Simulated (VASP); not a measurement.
# Fe3Rh (Fm-3m) in VASP: a series of runs

The runs below take Fe3Rh through single point, with PBEsol.

Program: VASP 6.6.1. These are calculated values, not measurements. Logs are shortened: lines on timing, memory, paths and dates and some standing lists are left out, and cuts for length are marked.

## Step 1: The cell of the first run

The structure is cubic, space group Fm-3m (No. 225). The conventional cell has a = 5.909 Å, b = 5.909 Å, c = 5.909 Å, α = 90.00°, β = 90.00°, γ = 90.00°. Fe (site symmetry -43m) has 10 Fe at 2.56 to 2.95 Å and 4 Rh at 2.56 Å within 3.4 Å. Within 3.4 Å of Fe (site symmetry m-3m) lie 8 Fe at 2.56 Å and 6 Rh at 2.95 Å. Within 3.4 Å of Rh (site symmetry m-3m) lie 14 Fe at 2.56 to 2.95 Å.

## Step 2: Single point, PBEsol, collinear spin, ferromagnetic start

Contents of INCAR:

```
SYSTEM = Fe3Rh
  PREC = Accurate
  ENCUT = 520
  EDIFF = 1E-7
  ISMEAR = -1
  SIGMA = 0.1
  LREAL = .FALSE.
  LASPH = .TRUE.
  NELM = 150
  ALGO = Normal
  ISIF = 2
  LWAVE = .FALSE.
  LCHARG = .FALSE.
  ISPIN = 2
  MAGMOM = 4.5 4.5 4.5 0
  LORBIT = 11
  LMAXMIX = 4
  GGA = PS
  NBANDS = 32
```

Contents of KPOINTS:

```
Automatic mesh
0
G
  7 7 7
  0 0 0
```

Contents of POSCAR:

```
Fe3Rh
1.0
    0.0000000000      2.9546233132      2.9546233132
    2.9546233132      0.0000000000      2.9546233132
    2.9546233132      2.9546233132      0.0000000000
Fe Rh
3 1
Direct
    0.7500000000      0.7500000000      0.7500000000
    0.2500000000      0.2500000000      0.2500000000
    0.0000000000      0.0000000000      0.0000000000
    0.5000000000      0.5000000000      0.5000000000
```

Potentials or basis: VASP PAW PBE potentials, release 64 (Fe, Rh_pv).

Command:

```sh
> cat potpaw_PBE.64/Fe/POTCAR potpaw_PBE.64/Rh_pv/POTCAR > POTCAR
> mpirun -np 1 vasp_std > vasp.out
```

OUTCAR:

```text
SYSTEM = Fe3Rh
   PREC = Accurate
   ENCUT = 520
   EDIFF = 1E-7
   ISMEAR = -1
   LREAL = .FALSE.
   LASPH = .TRUE.
   NELM = 150
   ISIF = 2
   ISPIN = 2
   LORBIT = 11
   GGA = PS

 ion  position               nearest neighbor table
   1  0.750  0.750  0.750-   3 2.56   4 2.56   4 2.56   4 2.56   4 2.56   3 2.56   3 2.56   3 2.56
                             2 2.95   2 2.95   2 2.95   2 2.95   2 2.95   2 2.95
   2  0.250  0.250  0.250-   3 2.56   4 2.56   3 2.56   3 2.56   3 2.56   4 2.56   4 2.56   4 2.56
                             1 2.95   1 2.95   1 2.95   1 2.95   1 2.95   1 2.95
   3  0.000  0.000  0.000-   1 2.56   2 2.56   1 2.56   1 2.56   1 2.56   2 2.56   2 2.56   2 2.56
                             4 2.95   4 2.95   4 2.95   4 2.95   4 2.95   4 2.95
   4  0.500  0.500  0.500-   1 2.56   2 2.56   2 2.56   2 2.56   2 2.56   1 2.56   1 2.56   1 2.56
                             3 2.95   3 2.95   3 2.95   3 2.95   3 2.95   3 2.95

  LATTYP: Found a face centered cubic cell.
 ALAT       =     5.9092466264

  Lattice vectors:

 A1 = (   0.0000000000,   2.9546233132,   2.9546233132)
 A2 = (   2.9546233132,   0.0000000000,   2.9546233132)
 A3 = (   2.9546233132,   2.9546233132,   0.0000000000)

Analysis of symmetry for initial positions (statically):
=====================================================================
 Subroutine PRICEL returns:
 Original cell was already a primitive cell.

 Routine SETGRP: Setting up the symmetry group for a
 face centered cubic supercell.

 Subroutine GETGRP returns: Found 48 space group operations
 (whereof 48 operations were pure point group operations)
 out of a pool of 48 trial point group operations.

The static configuration has the point symmetry O_h .

Analysis of symmetry for dynamics (positions and initial velocities):
=====================================================================
 Subroutine PRICEL returns:
 Original cell was already a primitive cell.

 Routine SETGRP: Setting up the symmetry group for a
 face centered cubic supercell.

 Subroutine GETGRP returns: Found 48 space group operations
 (whereof 48 operations were pure point group operations)
 out of a pool of 48 trial point group operations.

The dynamic configuration has the point symmetry O_h .

Analysis of structural, dynamic, and magnetic symmetry:
=====================================================================
 Subroutine PRICEL returns:
 Original cell was already a primitive cell.

 Routine SETGRP: Setting up the symmetry group for a
 face centered cubic supercell.

 Subroutine GETGRP returns: Found 48 space group operations
 (whereof 48 operations were pure point group operations)
 out of a pool of 48 trial point group operations.

The overall configuration has the point symmetry O_h .

 Subroutine INISYM returns: Found 48 space group operations
 (whereof 48 operations are pure point group operations),
 and found     1 'primitive' translations

----------------------------------------------------------------------------------------

                                     Primitive cell

  volume of cell :      51.5865

  direct lattice vectors                    reciprocal lattice vectors
     0.000000000  2.954623313  2.954623313    -0.169226310  0.169226310  0.169226310
     2.954623313  0.000000000  2.954623313     0.169226310 -0.169226310  0.169226310
     2.954623313  2.954623313  0.000000000     0.169226310  0.169226310 -0.169226310

  length of vectors
     4.178468361  4.178468361  4.178468361     0.293108566  0.293108566  0.293108566

  position of ions in fractional coordinates (direct lattice)
     0.750000000  0.750000000  0.750000000
     0.250000000  0.250000000  0.250000000
     0.000000000  0.000000000  0.000000000
     0.500000000  0.500000000  0.500000000

  ion indices of the primitive-cell ions
   primitive index   ion index
                 1           1
                 2           2
                 3           3
                 4           4

----------------------------------------------------------------------------------------

 KPOINTS: Automatic mesh

Automatic generation of k-mesh.
 Grid dimensions read from file:
 generate k-points for:    7    7    7

 Generating k-lattice:

  Cartesian coordinates                     Fractional coordinates (reciprocal lattice)
    -0.024175187  0.024175187  0.024175187     0.142857143  0.000000000  0.000000000
     0.024175187 -0.024175187  0.024175187     0.000000000  0.142857143  0.000000000
     0.024175187  0.024175187 -0.024175187     0.000000000  0.000000000  0.142857143

  Length of vectors
     0.041872652  0.041872652  0.041872652

  Shift w.r.t. Gamma in fractional coordinates (k-lattice)
     0.000000000  0.000000000  0.000000000

 Subroutine IBZKPT returns following result:
 ===========================================

 Found     20 irreducible k-points:

 Following reciprocal coordinates:
            Coordinates               Weight
  0.000000  0.000000  0.000000      1.000000
  0.142857  0.000000  0.000000      8.000000
  0.285714  0.000000  0.000000      8.000000
  0.428571  0.000000  0.000000      8.000000
  0.142857  0.142857  0.000000      6.000000
  0.285714  0.142857  0.000000     24.000000
[... 12 lines left out ...]
 -0.428571  0.428571  0.142857     24.000000
 -0.285714  0.428571  0.142857     24.000000
   k-points           NKPTS =     20   k-points in BZ     NKDIM =     20   number of bands    NBANDS=     32
   number of dos      NEDOS =    301   number of ions     NIONS =      4
   total plane-waves  NPLWV =  32768
   dimension x,y,z NGX =    32 NGY =   32 NGZ =   32
   dimension x,y,z NGXF=    64 NGYF=   64 NGZF=   64
   ions per type =               3   1
   NGX,Y,Z   is equivalent  to a cutoff of  12.73, 12.73, 12.73 a.u.
   NGXF,Y,Z  is equivalent  to a cutoff of  25.46, 25.46, 25.46 a.u.
 SYSTEM =  Fe3Rh
   PREC   = accura    normal or accurate (medium, high low for compatibility)
   ISTART =      0    job   : 0-new  1-cont  2-samecut
   ICHARG =      2    charge: 1-file 2-atom 10-const
   ISPIN  =      2    spin polarized calculation?
   LNONCOLLINEAR =      F non collinear calculations
   LSORBIT =      F    spin-orbit coupling
   LASPH  =      T    aspherical Exc in radial PAW
   ENCUT  =  520.0 eV  38.22 Ry    6.18 a.u.   7.77  7.77  7.77*2*pi/ulx,y,z
   NELM   =    150;   NELMIN=  2; NELMDL= -5     # of ELM steps
   EDIFF  = 0.1E-06   stopping-criterion for ELM
   LREAL  =      F    real-space projection
   EDIFFG = 0.1E-05   stopping-criterion for IOM
   NSW    =      0    number of steps for IOM
   IBRION =     -1    ionic relax: 0-MD 1-quasi-New 2-CG
   NFREE  =      0    steps in history (QN), initial steepest desc. (CG)
   ISIF   =      2    stress and relaxation
   ISYM   =      2    0-nonsym 1-usesym 2-fastsym
   POTIM  = 0.5000    time-step for ionic-motion
   TEBEG  =    0.0;   TEEND  =   0.0 temperature during run
   PSTRESS=    0.0 pullay stress
   NELECT =      39.0000    total number of electrons
   NUPDOWN=      -1.0000    fix difference up-down
   EMIN   =  10.00;   EMAX   =-10.00  energy-range for DOS
   EFERMI =   0.00;   METHOD = LEGACY
   ISMEAR =    -1;   SIGMA  =   0.10  broadening in eV -4-tet -1-fermi 0-gaus
   EFERMI_NEDOS =   21; number of points for ismear=-14 and -15
   IALGO  =     38    algorithm
   IMIX   =      4    mixing-type and parameters
     AMIX     =   0.40;   BMIX     =  1.00
     AMIX_MAG =   1.60;   BMIX_MAG =  1.00
  volume/ion in A,a.u.               =      12.90        87.03
  Fermi-wavevector in a.u.,A,eV,Ry     =   1.491366  2.818273 30.261706  2.224173
  Thomas-Fermi vector in A             =   2.604030
   LORBIT       =     11    0 simple, 1 ext, 2 COOP (PROOUT), +10 PAW based schemes
   GGA     = PS    functional components
   LHFCALC =     F    Hartree Fock is set to
   AEXX    =    0.0000 exact exchange contribution
   IVDW    =     0    specifies the selected vdW correction
   LEPSILON=     F    determine dielectric tensor
   LRPA    =     F    only Hartree local field effects (RPA)
 spin polarized calculation
  energy-cutoff  :      520.00
  volume of cell :       51.59
 maximum number of plane-waves:      1411
   NGX = 15   NGY = 15   NGZ = 15

 number of electron      39.0000000 magnetization      13.5000000

 number of electron      38.9999985 magnetization       9.2202544

 Free energy of the ion-electron system (eV)
  ---------------------------------------------------
  ext. energy  EPLUGINS =         0.00000000
  ---------------------------------------------------
  free energy    TOTEN  =       -34.72907554 eV

  energy without entropy =      -34.64946567  energy(sigma->0) =      -34.68927060

 E-fermi :   6.8163     XC(G=0): -13.0862

 val. band max:        6.7814376942   @ k =  -0.4286   0.4286   0.0000
 cond. band min:       6.8525326729   @ k =   0.4286   0.4286   0.0000
 fundamental gap:      0.0710949787
 Fermi energy:         6.8162986569

 spin component 1

 k-point     1 :       0.0000    0.0000    0.0000
  band No.  band energies     occupation
      1     -39.9326      1.00000
      2     -39.9326      1.00000
      3     -39.9326      1.00000
      4      -1.4688      1.00000
      5       1.6132      1.00000
      6       1.6132      1.00000
[... 669 lines left out ...]
     30      17.4285      0.00000
     31      17.6913      0.00000
 Fermi energy:         6.8162986569

 spin component 2

 k-point     1 :       0.0000    0.0000    0.0000
  band No.  band energies     occupation
      1     -39.1629      1.00000
      2     -39.1629      1.00000
      3     -39.1629      1.00000
      4      -1.1589      1.00000
      5       3.0617      1.00000
      6       3.0617      1.00000
[... 669 lines left out ...]
     30      18.4406      0.00000
     31      18.5919      0.00000
 [bands above 31 left out]

------------------------ aborting loop because EDIFF is reached ----------------------------------------

  FORCE on cell =-STRESS in cart. coord.  units (eV):
  Direction    XX          YY          ZZ          XY          YZ          ZX
  --------------------------------------------------------------------------------------
  -------------------------------------------------------------------------------------
  Total       -3.5721232     -3.5721232     -3.5721232      0.0000000      0.0000000      0.0000000
  in kB     -110.9431907   -110.9431907   -110.9431907      0.0000000      0.0000000      0.0000000
  external PRESSURE =    -110.9431907 kB  Pullay stress =       0.0000000 kB

 VOLUME and BASIS-vectors are now :
 -----------------------------------------------------------------------------
  energy-cutoff  :      520.00
  volume of cell :       51.59
      direct lattice vectors                 reciprocal lattice vectors
     0.000000000  2.954623313  2.954623313    -0.169226310  0.169226310  0.169226310
     2.954623313  0.000000000  2.954623313     0.169226310 -0.169226310  0.169226310
     2.954623313  2.954623313  0.000000000     0.169226310  0.169226310 -0.169226310

 POSITION                                       TOTAL-FORCE (eV/Angst)
 -----------------------------------------------------------------------------------
      4.43193      4.43193      4.43193         0.000000     -0.000000     -0.000000
      1.47731      1.47731      1.47731        -0.000000      0.000000      0.000000
      0.00000      0.00000      0.00000        -0.000000     -0.000000     -0.000000
      2.95462      2.95462      2.95462        -0.000000     -0.000000     -0.000000
 -----------------------------------------------------------------------------------
    total drift:                                0.000000     -0.000000      0.000000

  FREE ENERGIE OF THE ION-ELECTRON SYSTEM (eV)
  ---------------------------------------------------
  free  energy   TOTEN  =       -34.7290755434 eV

  energy  without entropy=      -34.6494656665  energy(sigma->0) =      -34.68927060

 total charge

# of ion       s       p       d       tot
------------------------------------------
    1        0.463   0.481   6.122   7.066
    2        0.463   0.481   6.122   7.066
    3        0.427   0.445   6.204   7.075
    4        0.413   6.303   7.098  13.814
--------------------------------------------------
tot          1.765   7.711  25.547  35.022

 magnetization (x)

# of ion       s       p       d       tot
------------------------------------------
    1        0.004  -0.028   2.882   2.858
    2        0.004  -0.028   2.882   2.858
    3       -0.005  -0.023   2.630   2.601
    4       -0.029  -0.042   0.961   0.889
--------------------------------------------------
tot         -0.027  -0.121   9.354   9.205
```

Wall time 96 s (1 thread of Intel Xeon Platinum 8488C (Sapphire Rapids), shared host); peak memory 0.23 GiB.

What came out:

```yaml
Free_energy: -34.7291 eV
Pressure: -11.1 GPa
Net_moment: 9.22 μB per cell
Site_moments: Fe +2.86, +2.60 (each value once); Rh +0.89 μB
Valence_electrons_inside_the_program's_atomic_spheres: Fe 7.07, 7.08 (each value once); Rh 13.81
```

Caveat: the cell stands under tension; the PAW data sets were made with another functional, which shifts forces and pressure a little.

## Step 3: Single point, PBEsol, collinear spin, ferromagnetic start

This run uses another cell than the first one, of 13.21 Å³/atom.

Contents of INCAR:

```
SYSTEM = Fe3Rh
ALGO = Normal
EDIFF = 1E-7
ENCUT = 520
GGA = PS
ISIF = 2
ISMEAR = -1
ISPIN = 2
LASPH = .True.
LCHARG = .False.
LMAXMIX = 4
LORBIT = 11
LREAL = .False.
LWAVE = .False.
MAGMOM = 4.5 4.5 4.5 0
NBANDS = 32
NELM = 150
PREC = Accurate
SIGMA = 0.1
```

Contents of KPOINTS:

```
k-points
0
Gamma
  7 7 7
  0 0 0
```

Contents of POSCAR:

```
Fe3Rh
1.0
    0.0000000000      2.9784519496      2.9784519496
    2.9784519496      0.0000000000      2.9784519496
    2.9784519496      2.9784519496      0.0000000000
Fe Rh
3 1
Direct
    0.7500000000      0.7500000000      0.7500000000
    0.2500000000      0.2500000000      0.2500000000
    0.0000000000      0.0000000000      0.0000000000
    0.5000000000      0.5000000000      0.5000000000
```

Potentials or basis: VASP PAW PBE potentials, release 64 (Fe, Rh_pv).

Command:

```sh
> cat potpaw_PBE.64/Fe/POTCAR potpaw_PBE.64/Rh_pv/POTCAR > POTCAR
> mpirun -np 1 vasp_std > vasp.out
```

It took 1.7 min on 1 thread of Intel Xeon Platinum 8488C (Sapphire Rapids), shared host; peak memory 0.23 GiB.

The run converged. Its results:

* Free energy: -34.6278 eV
* Pressure: -14.7 GPa
* Net moment: 9.30 μB per cell
* Site moments: Fe +2.89, +2.63 (each value once); Rh +0.89 μB
* Valence electrons inside the program's atomic spheres: Fe 7.02, 7.03 (each value once); Rh 13.78

Levels at points of the mesh, in eV from the Fermi level:
Spin up:
```tsv
k point	band 22	band 23	band 24	band 25	band 26	band 27
(0.00, 0.00, 0.00)	-0.40	-0.40	-0.40	7.23	7.23	7.23
```
Spin down:
| k point | band 13 | band 14 | band 15 | band 16 | band 17 | band 18 |
| --- | --- | --- | --- | --- | --- | --- |
| (0.00, 0.00, 0.00) | -0.41 | -0.41 | -0.41 | 0.90 | 0.90 | 1.63 |

Caveat: the cell stands under tension; the PAW data sets were made with another functional, which shifts forces and pressure a little.

## Step 4: Single point, PBEsol, collinear spin, ferromagnetic start

This run uses another cell than the first one, of 13.53 Å³/atom.

Contents of INCAR:

```
ALGO = Normal
EDIFF = 1E-6
ENCUT = 520
GGA = PS
ISIF = 2
ISMEAR = -1
ISPIN = 2
LASPH = T
LCHARG = F
LMAXMIX = 4
LORBIT = 11
LREAL = F
LWAVE = F
MAGMOM = 4.5 4.5 4.5 0
NBANDS = 32
NELM = 150
PREC = Accurate
SIGMA = 0.1
```

Contents of KPOINTS:

```
k-points
0
Gamma
  7 7 7
```

Contents of POSCAR:

```
Fe3Rh
1.0
    0.0000000000      3.0019052928      3.0019052928
    3.0019052928      0.0000000000      3.0019052928
    3.0019052928      3.0019052928      0.0000000000
Fe Rh
3 1
Direct
    0.7500000000      0.7500000000      0.7500000000
    0.2500000000      0.2500000000      0.2500000000
    0.0000000000      0.0000000000      0.0000000000
    0.5000000000      0.5000000000      0.5000000000
```

Command:

```sh
> cat potpaw_PBE.64/Fe/POTCAR potpaw_PBE.64/Rh_pv/POTCAR > POTCAR
> mpirun -np 1 vasp_std > vasp.out
```

Wall time 94 s (1 thread of Intel Xeon Platinum 8488C (Sapphire Rapids), shared host); peak memory 0.22 GiB.

Results (log left out):

```yaml
Free_energy: -34.5001 eV
Pressure: -17.8 GPa
Net_moment: 9.36 μB per cell
Site_moments: Fe +2.91, +2.66 (each value once); Rh +0.89 μB
Valence_electrons_inside_the_program's_atomic_spheres: Fe 6.98, 6.99 (each value once); Rh 13.75
```

Levels at points of the mesh, in eV from the Fermi level:
Spin up:
| k point | band 20 | band 21 | band 22 | band 23 | band 24 | band 25 | band 26 | band 27 | band 28 | band 29 |
| --- | --- | --- | --- | --- | --- | --- | --- | --- | --- | --- |
| (0.00, 0.00, 0.00) | -0.81 | -0.81 | -0.46 | -0.46 | -0.46 | 7.09 | 7.09 | 7.09 | 7.81 | 8.30 |
Spin down:
```csv
k point,band 11,band 12,band 13,band 14,band 15,band 16,band 17,band 18,band 19,band 20
"(0.00, 0.00, 0.00)",-1.38,-1.38,-0.37,-0.37,-0.37,0.88,0.88,1.61,1.61,1.66
```

Caveat: the cell stands under tension; the PAW data sets were made with another functional, which shifts forces and pressure a little.

## Step 5: Single point, PBEsol, collinear spin, ferromagnetic start

This run uses another cell than the first one, of 13.84 Å³/atom.

Edit INCAR of step 4 so:

```diff
@@ -7,8 +7,8 @@
 ISPIN = 2
-LASPH = T
-LCHARG = F
+LASPH = True
+LCHARG = False
 LMAXMIX = 4
 LORBIT = 11
-LREAL = F
-LWAVE = F
+LREAL = False
+LWAVE = False
 MAGMOM = 4.5 4.5 4.5 0
```

KPOINTS is that of step 4.

Contents of POSCAR:

```
Fe3Rh
1.0
    0.0000000000      3.0249977795      3.0249977795
    3.0249977795      0.0000000000      3.0249977795
    3.0249977795      3.0249977795      0.0000000000
Fe Rh
3 1
Direct
    0.7500000000      0.7500000000      0.7500000000
    0.2500000000      0.2500000000      0.2500000000
    0.0000000000      0.0000000000      0.0000000000
    0.5000000000      0.5000000000      0.5000000000
```

Command:

```sh
> cat potpaw_PBE.64/Fe/POTCAR potpaw_PBE.64/Rh_pv/POTCAR > POTCAR
> mpirun -np 1 vasp_std > vasp.out
```

Run time: 1.8 min. Hardware: 1 thread of Intel Xeon Platinum 8488C (Sapphire Rapids), shared host; peak memory 0.23 GiB.

It converged, with:

```yaml
Free_energy: -34.3498 eV
Pressure: -20.5 GPa
Net_moment: 9.41 μB per cell
Site_moments: Fe +2.94, +2.68 (each value once); Rh +0.89 μB
Valence_electrons_inside_the_program's_atomic_spheres: Fe 6.94, 6.96 (each value once); Rh 13.72
```

Levels at points of the mesh, in eV from the Fermi level:
Spin up:
```csv
k point,band 21,band 22,band 23,band 24,band 25,band 26,band 27,band 28
"(0.00, 0.00, 0.00)",-0.84,-0.51,-0.51,-0.51,6.95,6.95,6.95,7.59
```
Spin down:
| k point | band 12 | band 13 | band 14 | band 15 | band 16 | band 17 | band 18 | band 19 |
| --- | --- | --- | --- | --- | --- | --- | --- | --- |
| (0.00, 0.00, 0.00) | -1.32 | -0.34 | -0.34 | -0.34 | 0.87 | 0.87 | 1.59 | 1.59 |

Caveat: the cell stands under tension; the PAW data sets were made with another functional, which shifts forces and pressure a little.

## Step 6: Summary

```tsv
cell	gap on the mesh (eV)	pressure (GPa)	moment (μB)
a = 4.178 Å, angles 60.0°, 4 atoms	none	-11.1	9.22
a = 4.212 Å, angles 60.0°, 4 atoms	none	-14.7	9.30
a = 4.245 Å, angles 60.0°, 4 atoms	none	-17.8	9.36
a = 4.278 Å, angles 60.0°, 4 atoms	none	-20.5	9.41
```

Alike in all rows: task single point; level PBEsol; potentials or basis VASP PAW PBE potentials, release 64 (Fe, Rh_pv); spin collinear, ferromagnetic start; k mesh 7 × 7 × 7; cutoff (eV) 520; smearing fermi-dirac 0.1 eV.

Caveats: the cell stands under tension; the PAW data sets were made with another functional, which shifts forces and pressure a little.

Total energies depend on the potentials used, so only differences within one code and one set of settings carry meaning.

The gap in the log of VASP goes by the Fermi energy; the results here count the filled bands.